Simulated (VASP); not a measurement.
# NbTe (P-6m2) in VASP: a series of runs, part 2 of 2

VASP 6.6.1. The steps go on from the part before.

### 3 Relaxation of volume and atoms at fixed shape, PBEsol

This run uses another cell than the first one, of 21.93 Å³/atom.

INCAR

```
ALGO = Normal ; EDIFF = 1E-7
EDIFFG = -0.01 ; ENCUT = 500
GGA = PS ; GGA_COMPAT = False
IBRION = 2 ; ISIF = 8
ISMEAR = -1 ; LASPH = True
LCHARG = False ; LREAL = False
LWAVE = False ; NELM = 120
NELMIN = 4 ; NSW = 50
PREC = Accurate ; SIGMA = 0.1
```

KPOINTS

```
k-points
0
Gamma
  6 6 6
```

POSCAR

```
NbTe
1.0
    3.7029743900      0.0000000000      0.0000000000
   -1.8514871900      3.2068698900      0.0000000000
    0.0000000000      0.0000000000      3.6942110000
Nb Te
1 1
Direct
    0.0000000000      0.0000000000      0.5000000000
    0.6666666667      0.3333333333      0.0000000000
```

Potentials or basis: VASP PAW PBE potentials, release 64 (Nb_sv, Te).

The run is started by

```sh
> cat potpaw_PBE.64/Nb_sv/POTCAR potpaw_PBE.64/Te/POTCAR > POTCAR
> mpirun -np 1 vasp_std > vasp.out
```

OUTCAR:

```text
EDIFF = 1E-7
   EDIFFG = -0.01
   ENCUT = 500
   GGA = PS
   IBRION = 2
   ISIF = 8
   ISMEAR = -1
   LASPH = True
   LREAL = False
   NELM = 120
   NELMIN = 4
   NSW = 50
   PREC = Accurate

 ion  position               nearest neighbor table
   1  0.000  0.000  0.500-   2 2.83   2 2.83   2 2.83   2 2.83   2 2.83   2 2.83
   2  0.667  0.333  0.000-   1 2.83   1 2.83   1 2.83   1 2.83   1 2.83   1 2.83

  LATTYP: Found a hexagonal cell.
 ALAT       =     3.7029743900
 C/A-ratio  =     0.9976334187

  Lattice vectors:

 A1 = (   3.7029743900,   0.0000000000,   0.0000000000)
 A2 = (  -1.8514871900,   3.2068698900,   0.0000000000)
 A3 = (   0.0000000000,   0.0000000000,   3.6942110000)

Analysis of symmetry for initial positions (statically):
=====================================================================
 Subroutine PRICEL returns:
 Original cell was already a primitive cell.

 Routine SETGRP: Setting up the symmetry group for a
 hexagonal supercell.

 Subroutine GETGRP returns: Found 12 space group operations
 (whereof 12 operations were pure point group operations)
 out of a pool of 24 trial point group operations.

The static configuration has the point symmetry D_3h.

Analysis of symmetry for dynamics (positions and initial velocities):
=====================================================================
 Subroutine PRICEL returns:
 Original cell was already a primitive cell.

 Routine SETGRP: Setting up the symmetry group for a
 hexagonal supercell.

 Subroutine GETGRP returns: Found 12 space group operations
 (whereof 12 operations were pure point group operations)
 out of a pool of 24 trial point group operations.

The dynamic configuration has the point symmetry D_3h.

 Subroutine INISYM returns: Found 12 space group operations
 (whereof 12 operations are pure point group operations),
 and found     1 'primitive' translations

----------------------------------------------------------------------------------------

                                     Primitive cell

  volume of cell :      43.8686

  direct lattice vectors                    reciprocal lattice vectors
     3.702974390  0.000000000  0.000000000     0.270053177  0.155915274  0.000000000
    -1.851487190  3.206869890  0.000000000     0.000000000  0.311830550  0.000000000
     0.000000000  0.000000000  3.694211000     0.000000000  0.000000000  0.270693796

  length of vectors
     3.702974390  3.702974386  3.694211000     0.311830549  0.311830550  0.270693796

  position of ions in fractional coordinates (direct lattice)
     0.000000000  0.000000000  0.500000000
     0.666666667  0.333333333  0.000000000

  ion indices of the primitive-cell ions
   primitive index   ion index
                 1           1
                 2           2

----------------------------------------------------------------------------------------

 KPOINTS: k-points

Automatic generation of k-mesh.
 Grid dimensions read from file:
 generate k-points for:    6    6    6

 Generating k-lattice:

  Cartesian coordinates                     Fractional coordinates (reciprocal lattice)
     0.045008863  0.025985879  0.000000000     0.166666667 -0.000000000  0.000000000
[... 52 lines left out ...]
   ICHARG =      2    charge: 1-file 2-atom 10-const
   ISPIN  =      1    spin polarized calculation?
   LNONCOLLINEAR =      F non collinear calculations
   LSORBIT =      F    spin-orbit coupling
   LASPH  =      T    aspherical Exc in radial PAW
   ENCUT  =  500.0 eV  36.75 Ry    6.06 a.u.   6.75  6.75  6.74*2*pi/ulx,y,z
   NELM   =    120;   NELMIN=  4; NELMDL= -5     # of ELM steps
   EDIFF  = 0.1E-06   stopping-criterion for ELM
   LREAL  =      F    real-space projection
   EDIFFG = -.1E-01   stopping-criterion for IOM
   NSW    =     50    number of steps for IOM
   IBRION =      2    ionic relax: 0-MD 1-quasi-New 2-CG
   NFREE  =      1    steps in history (QN), initial steepest desc. (CG)
   ISIF   =      8    stress and relaxation
   ISYM   =      2    0-nonsym 1-usesym 2-fastsym
   POTIM  = 0.5000    time-step for ionic-motion
   TEBEG  =    0.0;   TEEND  =   0.0 temperature during run
   PSTRESS=    0.0 pullay stress
   NELECT =      19.0000    total number of electrons
   NUPDOWN=      -1.0000    fix difference up-down
   EMIN   =  10.00;   EMAX   =-10.00  energy-range for DOS
   EFERMI =   0.00;   METHOD = LEGACY
   ISMEAR =    -1;   SIGMA  =   0.10  broadening in eV -4-tet -1-fermi 0-gaus
   EFERMI_NEDOS =   21; number of points for ismear=-14 and -15
   IALGO  =     38    algorithm
   IMIX   =      4    mixing-type and parameters
     AMIX     =   0.40;   BMIX     =  1.00
     AMIX_MAG =   1.60;   BMIX_MAG =  1.00
  volume/ion in A,a.u.               =      21.93       148.02
  Fermi-wavevector in a.u.,A,eV,Ry     =   1.238630  2.340671 20.874102  1.534203
  Thomas-Fermi vector in A             =   2.373147
   LORBIT       =      0    0 simple, 1 ext, 2 COOP (PROOUT), +10 PAW based schemes
   GGA     = PS    functional components
   LHFCALC =     F    Hartree Fock is set to
   AEXX    =    0.0000 exact exchange contribution
   IVDW    =     0    specifies the selected vdW correction
   LEPSILON=     F    determine dielectric tensor
   LRPA    =     F    only Hartree local field effects (RPA)
 conjugate gradient relaxation of ions
 non-spin polarized calculation
  energy-cutoff  :      500.00
  volume of cell :       43.87
 maximum number of plane-waves:      1141
 NGX is ok and might be reduce to    28
   NGX = 13   NGY = 13   NGZ = 13

--------------------------------------- Ionic step        1  -------------------------------------------

 number of electron      18.9999998 magnetization

 Free energy of the ion-electron system (eV)
  ---------------------------------------------------
  ext. energy  EPLUGINS =         0.00000000
  ---------------------------------------------------
  free energy    TOTEN  =       -14.87633921 eV

  energy without entropy =      -14.82161261  energy(sigma->0) =      -14.84897591

------------------------ aborting loop because EDIFF is reached ----------------------------------------

  FORCE on cell =-STRESS in cart. coord.  units (eV):
  Direction    XX          YY          ZZ          XY          YZ          ZX
  --------------------------------------------------------------------------------------
  -------------------------------------------------------------------------------------
  Total       -1.4032152     -1.4032152     -1.3783817     -0.0000000      0.0000000     -0.0000000
  in kB      -51.2484966    -51.2484966    -50.3415195     -0.0000001      0.0000000     -0.0000000
  external PRESSURE =     -50.9461709 kB  Pullay stress =       0.0000000 kB
[... 95 lines left out ...]
--------------------------------------- Ionic step        4  -------------------------------------------

 number of electron      19.0000000 magnetization

 Free energy of the ion-electron system (eV)
  ---------------------------------------------------
  ext. energy  EPLUGINS =         0.00000000
  ---------------------------------------------------
  free energy    TOTEN  =       -14.90575486 eV

  energy without entropy =      -14.85404933  energy(sigma->0) =      -14.87990210

 E-fermi :  11.5290     XC(G=0): -11.5918

 val. band max:       11.5094480489   @ k =   0.3333   0.0000   0.1667
 cond. band min:      11.5550287076   @ k =   0.1667   0.0000   0.0000
 fundamental gap:      0.0455806587
 Fermi energy:        11.5289832418

 k-point     1 :       0.0000    0.0000    0.0000
  band No.  band energies     occupation
      1     -43.9313      2.00000
      2     -20.1672      2.00000
      3     -19.9672      2.00000
      4     -19.9672      2.00000
      5      -3.0259      2.00000
      6       8.2389      2.00000
      7       8.2389      2.00000
      8       8.2963      2.00000
      9       9.1693      2.00000
     10      11.6453      0.47625
     11      11.6453      0.47625
     12      14.1158      0.00000
     13      14.1158      0.00000
[... 354 lines left out ...]
  band No.  band energies     occupation
      1     -43.9165      2.00000
      2     -20.2704      2.00000
      3     -20.0658      2.00000
      4     -19.9793      2.00000
      5      -1.0704      2.00000
      6       4.9448      2.00000
      7       6.2123      2.00000
      8       7.4208      2.00000
      9       9.7159      2.00000
     10      11.9468      0.03020
     11      12.6848      0.00002
     12      13.0781      0.00000
     13      15.6420      0.00000

 [... further k-points ...]

------------------------ aborting loop because EDIFF is reached ----------------------------------------

  FORCE on cell =-STRESS in cart. coord.  units (eV):
  Direction    XX          YY          ZZ          XY          YZ          ZX
  --------------------------------------------------------------------------------------
  -------------------------------------------------------------------------------------
  Total       -0.1353809     -0.1353809      0.2877978     -0.0000000      0.0000000     -0.0000000
  in kB       -5.1541646     -5.1541646     10.9569183     -0.0000000      0.0000000     -0.0000000
  external PRESSURE =       0.2161963 kB  Pullay stress =       0.0000000 kB
[... 17 lines left out ...]
  FREE ENERGIE OF THE ION-ELECTRON SYSTEM (eV)
  ---------------------------------------------------
  free  energy   TOTEN  =       -14.9057548595 eV

  energy  without entropy=      -14.8540493344  energy(sigma->0) =      -14.87990210

 reached required accuracy - stopping structural energy minimisation
```

OSZICAR:

```text
N       E                     dE             d eps       ncg     rms          rms(c)
DAV:   1     0.145456995511E+03    0.14546E+03   -0.96698E+03   728   0.131E+03
DAV:   2    -0.390028059779E+01   -0.14936E+03   -0.14690E+03   883   0.429E+02
DAV:   3    -0.150037671201E+02   -0.11103E+02   -0.10828E+02  1418   0.852E+01
DAV:   4    -0.153558236325E+02   -0.35206E+00   -0.34874E+00   941   0.141E+01
[... 40 lines left out ...]
DAV:   4    -0.149057524560E+02   -0.66005E-06   -0.81959E-06  1275   0.195E-02    0.610E-03
DAV:   5    -0.149057543901E+02   -0.19341E-05   -0.24364E-06  1320   0.140E-02    0.298E-03
DAV:   6    -0.149057547395E+02   -0.34944E-06   -0.34612E-07   843   0.552E-03    0.880E-04
DAV:   7    -0.149057548642E+02   -0.12474E-06   -0.71291E-08   484   0.287E-03    0.199E-04
DAV:   8    -0.149057548595E+02    0.47157E-08   -0.19964E-08   409   0.191E-03
   4 F= -.14905755E+02 E0= -.14879902E+02  d E =-.294156E-01
```

Run time: 51 s. Hardware: 1 thread of Intel Xeon Platinum 8375C at 2.90GHz (Ice Lake), shared host; peak memory 0.17 GiB.

Results:

- Free energy: -14.9058 eV
- Relaxed volume: 21.04 Å³/atom
- Relaxed cell: a = 3.652 Å, b = 3.652 Å, c = 3.643 Å, α = 90.00°, β = 90.00°, γ = 120.00°
- Space group after relaxing (to 0.1 Å): P-6m2 (No. 187)
- Energy gained by relaxing: 14.7 meV/atom
- Ionic steps: 4
- Pressure after relaxing: 0.0 GPa
- Band gap on the k mesh: zero (an odd number of electrons rules out a gap without spin polarisation)

The path:
| step | energy change (eV) | largest force (eV/Å) | pressure (GPa) | volume (Å³) |
| --- | --- | --- | --- | --- |
| 1 | 0.0000 | 0.0000 | -5.09 | 43.87 |
| 2 | 0.0410 | 0.0000 | 9.56 | 39.59 |
| 3 | -0.0294 | 0.0000 | -0.09 | 42.12 |
| 4 | -0.0294 | 0.0000 | 0.02 | 42.08 |

Final structure:
```
Nb Te
1.0
     3.65204    0.00000    0.00000
    -1.82602    3.16276    0.00000
     0.00000    0.00000    3.64340
Nb Te
1 1
Direct
  0.00000 0.00000 0.50000
  0.66667 0.33333 0.00000
```

Caveat: the PAW data sets were made with another functional, which shifts forces and pressure a little; spin-orbit coupling is left out, which moves the levels of the heavy elements.

The gap in the log of VASP goes by the Fermi energy; the results here count the filled bands.